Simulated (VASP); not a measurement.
# YIn5Rh (P4/mmm) in VASP: a series of runs

The runs below take YIn5Rh through single point, with PBEsol.

Everything below comes from runs of VASP 6.6.1. Logs are shortened: lines on timing, memory, paths and dates and some standing lists are left out, and cuts for length are marked.

## (1) The cell of the first run

It takes space group P4/mmm (No. 123, tetragonal). The conventional cell has a = 4.392 Å, b = 4.392 Å, c = 7.102 Å, α = 90.00°, β = 90.00°, γ = 90.00°. Within 4.0 Å of Y (site symmetry 4/mmm) lie 12 In at 3.04 to 3.11 Å and 2 Rh at 3.55 Å. Within 3.5 Å of In (site symmetry 2mm) lie 2 Rh at 2.63 Å and 7 In at 2.89 to 3.11 Å and 2 Y at 3.04 Å. Within 4.0 Å of In (site symmetry 4/mmm) lie 8 In at 3.04 Å and 4 Y at 3.11 Å. Rh (site symmetry 4/mmm) has 8 In at 2.63 Å and 2 Y at 3.55 Å within 3.6 Å.

## (2) Single point, PBEsol (19.57 Å³/atom)

Input file INCAR:

```
SYSTEM = YIn5Rh
PREC = Accurate ; ENCUT = 520
EDIFF = 1E-6 ; ISMEAR = 0
SIGMA = 0.1 ; LREAL = .False.
LASPH = .True. ; NELM = 80
ALGO = Fast ; ISIF = 2
LWAVE = .False. ; LCHARG = .False.
GGA = PS ; NBANDS = 54
```

Input file KPOINTS:

```
Automatic mesh
0
Gamma
  8 8 6
  0 0 0
```

Input file POSCAR:

```
YIn5Rh
1.0
    4.3917053182      0.0000000000      0.0000000000
    0.0000000000      4.3917053182      0.0000000000
    0.0000000000      0.0000000000      7.1015521464
Y In Rh
1 5 1
Direct
    0.0000000000      0.0000000000      0.0000000000
    0.0000000000      0.5000000000      0.2962079917
    0.0000000000      0.5000000000      0.7037920083
    0.5000000000      0.0000000000      0.2962079917
    0.5000000000      0.0000000000      0.7037920083
    0.5000000000      0.5000000000      0.0000000000
    0.0000000000      0.0000000000      0.5000000000
```

Potentials or basis: VASP PAW PBE potentials, release 64 (Y_sv, In_d, Rh_pv).

Run with:

```
$ cat potpaw_PBE.64/Y_sv/POTCAR potpaw_PBE.64/In_d/POTCAR potpaw_PBE.64/Rh_pv/POTCAR > POTCAR
$ mpirun -np 1 vasp_std > vasp.out
```

OUTCAR:

```text
SYSTEM = YIn5Rh
   PREC = Accurate
   ENCUT = 520
   EDIFF = 1E-6
   ISMEAR = 0
   LREAL = .False.
   LASPH = .True.
   NELM = 80
   ISIF = 2
   GGA = PS

 ion  position               nearest neighbor table
   1  0.000  0.000  0.000-   2 3.04   3 3.04   4 3.04   5 3.04   2 3.04   3 3.04   4 3.04   5 3.04
                             6 3.11   6 3.11   6 3.11   6 3.11   7 3.55   7 3.55
   2  0.000  0.500  0.296-   7 2.63   7 2.63   3 2.89   1 3.04   1 3.04   6 3.04   6 3.04   4 3.11
                             4 3.11   4 3.11   4 3.11
   3  0.000  0.500  0.704-   7 2.63   7 2.63   2 2.89   1 3.04   1 3.04   6 3.04   6 3.04   5 3.11
                             5 3.11   5 3.11   5 3.11
   4  0.500  0.000  0.296-   7 2.63   7 2.63   5 2.89   1 3.04   6 3.04   1 3.04   6 3.04   2 3.11
                             2 3.11   2 3.11   2 3.11
   5  0.500  0.000  0.704-   7 2.63   7 2.63   4 2.89   1 3.04   6 3.04   1 3.04   6 3.04   3 3.11
                             3 3.11   3 3.11   3 3.11
   6  0.500  0.500  0.000-   2 3.04   3 3.04   4 3.04   5 3.04   4 3.04   5 3.04   2 3.04   3 3.04
                             1 3.11   1 3.11   1 3.11   1 3.11
   7  0.000  0.000  0.500-   2 2.63   3 2.63   4 2.63   5 2.63   2 2.63   3 2.63   4 2.63   5 2.63
                             1 3.55   1 3.55

  LATTYP: Found a simple tetragonal cell.
 ALAT       =     4.3917053182
 C/A-ratio  =     1.6170374904

  Lattice vectors:

 A1 = (   4.3917053182,   0.0000000000,   0.0000000000)
 A2 = (   0.0000000000,   4.3917053182,   0.0000000000)
 A3 = (   0.0000000000,   0.0000000000,   7.1015521464)

Analysis of symmetry for initial positions (statically):
=====================================================================
 Subroutine PRICEL returns:
 Original cell was already a primitive cell.

 Routine SETGRP: Setting up the symmetry group for a
 simple tetragonal supercell.

 Subroutine GETGRP returns: Found 16 space group operations
 (whereof 16 operations were pure point group operations)
 out of a pool of 16 trial point group operations.

The static configuration has the point symmetry D_4h.

Analysis of symmetry for dynamics (positions and initial velocities):
=====================================================================
 Subroutine PRICEL returns:
 Original cell was already a primitive cell.

 Routine SETGRP: Setting up the symmetry group for a
 simple tetragonal supercell.

 Subroutine GETGRP returns: Found 16 space group operations
 (whereof 16 operations were pure point group operations)
 out of a pool of 16 trial point group operations.

The dynamic configuration has the point symmetry D_4h.

 Subroutine INISYM returns: Found 16 space group operations
 (whereof 16 operations are pure point group operations),
 and found     1 'primitive' translations

----------------------------------------------------------------------------------------

                                     Primitive cell

  volume of cell :     136.9682

  direct lattice vectors                    reciprocal lattice vectors
     4.391705318  0.000000000  0.000000000     0.227701981  0.000000000  0.000000000
     0.000000000  4.391705318  0.000000000     0.000000000  0.227701981  0.000000000
     0.000000000  0.000000000  7.101552146     0.000000000  0.000000000  0.140814287

  length of vectors
     4.391705318  4.391705318  7.101552146     0.227701981  0.227701981  0.140814287

  position of ions in fractional coordinates (direct lattice)
     0.000000000  0.000000000  0.000000000
     0.000000000  0.500000000  0.296207992
     0.000000000  0.500000000  0.703792008
     0.500000000  0.000000000  0.296207992
     0.500000000  0.000000000  0.703792008
     0.500000000  0.500000000  0.000000000
     0.000000000  0.000000000  0.500000000

  ion indices of the primitive-cell ions
   primitive index   ion index
                 1           1
                 2           2
                 3           3
                 4           4
                 5           5
                 6           6
                 7           7

----------------------------------------------------------------------------------------

 KPOINTS: Automatic mesh

Automatic generation of k-mesh.
 Grid dimensions read from file:
 generate k-points for:    8    8    6

 Generating k-lattice:

  Cartesian coordinates                     Fractional coordinates (reciprocal lattice)
     0.028462748  0.000000000  0.000000000     0.125000000  0.000000000  0.000000000
     0.000000000  0.028462748  0.000000000     0.000000000  0.125000000  0.000000000
     0.000000000  0.000000000  0.023469048     0.000000000  0.000000000  0.166666667

  Length of vectors
     0.028462748  0.028462748  0.023469048

  Shift w.r.t. Gamma in fractional coordinates (k-lattice)
     0.000000000  0.000000000  0.000000000

 Subroutine IBZKPT returns following result:
 ===========================================

 Found     60 irreducible k-points:

 Following reciprocal coordinates:
            Coordinates               Weight
  0.000000  0.000000  0.000000      1.000000
  0.125000  0.000000  0.000000      4.000000
  0.250000  0.000000  0.000000      4.000000
  0.375000  0.000000  0.000000      4.000000
  0.500000  0.000000  0.000000      2.000000
  0.125000  0.125000  0.000000      4.000000
[... 16 lines left out ...]
  0.375000  0.125000  0.166667     16.000000
  0.500000  0.125000  0.166667      8.000000
 [... further k-points ...]
   k-points           NKPTS =     60   k-points in BZ     NKDIM =     60   number of bands    NBANDS=     54
   number of dos      NEDOS =    301   number of ions     NIONS =      7
   total plane-waves  NPLWV =  69984
   dimension x,y,z NGX =    36 NGY =   36 NGZ =   54
   dimension x,y,z NGXF=    72 NGYF=   72 NGZF=  108
   ions per type =               1   5   1
   NGX,Y,Z   is equivalent  to a cutoff of  13.63, 13.63, 12.64 a.u.
   NGXF,Y,Z  is equivalent  to a cutoff of  27.26, 27.26, 25.28 a.u.
 SYSTEM =  YIn5Rh
   PREC   = accura    normal or accurate (medium, high low for compatibility)
   ISTART =      0    job   : 0-new  1-cont  2-samecut
   ICHARG =      2    charge: 1-file 2-atom 10-const
   ISPIN  =      1    spin polarized calculation?
   LNONCOLLINEAR =      F non collinear calculations
   LSORBIT =      F    spin-orbit coupling
   LASPH  =      T    aspherical Exc in radial PAW
   ENCUT  =  520.0 eV  38.22 Ry    6.18 a.u.   8.17  8.17 13.20*2*pi/ulx,y,z
   NELM   =     80;   NELMIN=  2; NELMDL= -5     # of ELM steps
   EDIFF  = 0.1E-05   stopping-criterion for ELM
   LREAL  =      F    real-space projection
   EDIFFG = 0.1E-04   stopping-criterion for IOM
   NSW    =      0    number of steps for IOM
   IBRION =     -1    ionic relax: 0-MD 1-quasi-New 2-CG
   NFREE  =      0    steps in history (QN), initial steepest desc. (CG)
   ISIF   =      2    stress and relaxation
   ISYM   =      2    0-nonsym 1-usesym 2-fastsym
   POTIM  = 0.5000    time-step for ionic-motion
   TEBEG  =    0.0;   TEEND  =   0.0 temperature during run
   PSTRESS=    0.0 pullay stress
   NELECT =      91.0000    total number of electrons
   NUPDOWN=      -1.0000    fix difference up-down
   EMIN   =  10.00;   EMAX   =-10.00  energy-range for DOS
   EFERMI =   0.00;   METHOD = LEGACY
   ISMEAR =     0;   SIGMA  =   0.10  broadening in eV -4-tet -1-fermi 0-gaus
   EFERMI_NEDOS =   21; number of points for ismear=-14 and -15
   IALGO  =     68    algorithm
   IMIX   =      4    mixing-type and parameters
     AMIX     =   0.40;   BMIX     =  1.00
     AMIX_MAG =   1.60;   BMIX_MAG =  1.00
  volume/ion in A,a.u.               =      19.57       132.04
  Fermi-wavevector in a.u.,A,eV,Ry     =   1.428506  2.699485 27.764449  2.040629
  Thomas-Fermi vector in A             =   2.548560
   LORBIT       =      0    0 simple, 1 ext, 2 COOP (PROOUT), +10 PAW based schemes
   GGA     = PS    functional components
   LHFCALC =     F    Hartree Fock is set to
   AEXX    =    0.0000 exact exchange contribution
   IVDW    =     0    specifies the selected vdW correction
   LEPSILON=     F    determine dielectric tensor
   LRPA    =     F    only Hartree local field effects (RPA)
 non-spin polarized calculation
 RMM-DIIS sequential band-by-band and
 Gauss-broadening in eV      SIGMA  =   0.10
  energy-cutoff  :      520.00
  volume of cell :      136.97
 maximum number of plane-waves:      3720
 NGX is ok and might be reduce to    36
   NGX = 17   NGY = 17   NGZ = 27

 number of electron      90.9999992 magnetization

 Free energy of the ion-electron system (eV)
  ---------------------------------------------------
  ext. energy  EPLUGINS =         0.00000000
  ---------------------------------------------------
  free energy    TOTEN  =       -32.44709191 eV

  energy without entropy =      -32.43627677  energy(sigma->0) =      -32.44168434

 E-fermi :   9.8932     XC(G=0): -11.7990

 val. band max:        9.8893959666   @ k =   0.3750   0.2500   0.1667
 cond. band min:       9.9102337782   @ k =   0.3750   0.0000   0.1667
 fundamental gap:      0.0208378116
 Fermi energy:         9.8932118929

 k-point     1 :       0.0000    0.0000    0.0000
  band No.  band energies     occupation
      1     -36.4072      2.00000
      2     -36.4072      2.00000
      3     -36.3755      2.00000
      4     -32.3810      2.00000
      5     -12.5904      2.00000
      6     -12.5646      2.00000
[... 46 lines left out ...]
     53      13.4084      0.00000
     54      14.5046      0.00000

 k-point     2 :       0.1250    0.0000    0.0000
  band No.  band energies     occupation
      1     -36.4074      2.00000
      2     -36.4072      2.00000
      3     -36.3754      2.00000
      4     -32.3807      2.00000
      5     -12.5896      2.00000
      6     -12.5756      2.00000
[... 46 lines left out ...]
     53      13.4590      0.00000
     54      13.8306      0.00000
[... 1195 lines left out ...]
     53      13.9322      0.00000
     54      14.2834      0.00000

 k-point    24 :       0.5000    0.1250    0.1667
  band No.  band energies     occupation
      1     -36.4084      2.00000
      2     -36.4073      2.00000
      3     -36.3748      2.00000
      4     -32.3786      2.00000
      5     -12.6362      2.00000
      6     -12.5847      2.00000
[... 46 lines left out ...]
     53      13.8723      0.00000
     54      14.2092      0.00000

 [... further k-points ...]
[... 5 lines left out ...]
  --------------------------------------------------------------------------------------
  -------------------------------------------------------------------------------------
  Total       12.1807282     12.1807282     12.1629348      0.0000000      0.0000000      0.0000000
  in kB      142.4833677    142.4833677    142.2752307      0.0000000      0.0000000      0.0000000
  external PRESSURE =     142.4139887 kB  Pullay stress =       0.0000000 kB

 VOLUME and BASIS-vectors are now :
 -----------------------------------------------------------------------------
  energy-cutoff  :      520.00
  volume of cell :      136.97
      direct lattice vectors                 reciprocal lattice vectors
     4.391705318  0.000000000  0.000000000     0.227701981  0.000000000  0.000000000
     0.000000000  4.391705318  0.000000000     0.000000000  0.227701981  0.000000000
     0.000000000  0.000000000  7.101552146     0.000000000  0.000000000  0.140814287

 POSITION                                       TOTAL-FORCE (eV/Angst)
 -----------------------------------------------------------------------------------
      0.00000      0.00000      0.00000         0.000000     -0.000000      0.000000
      0.00000      2.19585      2.10354         0.000000     -0.000000     -0.004875
      0.00000      2.19585      4.99802         0.000000      0.000000      0.004875
      2.19585      0.00000      2.10354         0.000000     -0.000000     -0.004875
      2.19585      0.00000      4.99802        -0.000000     -0.000000      0.004875
      2.19585      2.19585      0.00000         0.000000     -0.000000      0.000000
      0.00000      0.00000      3.55078         0.000000     -0.000000      0.000000
 -----------------------------------------------------------------------------------
    total drift:                                0.000000      0.000000      0.000000

  FREE ENERGIE OF THE ION-ELECTRON SYSTEM (eV)
  ---------------------------------------------------
  free  energy   TOTEN  =       -32.4470919087 eV

  energy  without entropy=      -32.4362767736  energy(sigma->0) =      -32.44168434
```

Wall time 10 min (1 thread of AMD EPYC 9R45 (Zen 5), shared host); peak memory 0.51 GiB.

What came out:

```yaml
Free_energy: -32.4471 eV
Pressure: 14.2 GPa
Largest_force: 0.005 eV/Å
Band_gap_on_the_k_mesh: zero (an odd number of electrons rules out a gap without spin polarisation)
```

Forces on the atoms (eV/Å):
```
Y    0.000  0.000  0.000
In   0.000  0.000 -0.005
In   0.000  0.000  0.005
In   0.000  0.000 -0.005
In   0.000  0.000  0.005
In   0.000  0.000  0.000
Rh   0.000  0.000  0.000
```

Levels at points of the mesh, in eV from the Fermi level:
```csv
k point,band 43,band 44,band 45,band 46,band 47,band 48
"(0.00, 0.00, 0.00)",-2.14,-0.21,0.58,0.58,1.55,1.56
"(0.50, 0.00, 0.00)",-2.16,-1.33,0.74,1.09,1.16,1.87
"(0.50, 0.50, 0.00)",-2.55,-2.32,-2.18,-1.55,-1.55,0.26
"(0.00, 0.00, 0.50)",-2.10,-1.45,-0.09,-0.09,0.62,2.09
"(0.50, 0.00, 0.50)",-1.75,-1.53,-0.57,0.59,0.62,1.29
"(0.50, 0.50, 0.50)",-2.38,-2.16,-1.57,-1.04,-1.04,0.68
```

Caveat: the cell stands under pressure; the PAW data sets were made with another functional, which shifts forces and pressure a little; spin-orbit coupling is left out, which moves the levels of the heavy elements.

[end of part 1 of 2]

The gap in the log of VASP goes by the Fermi energy; the results here count the filled bands.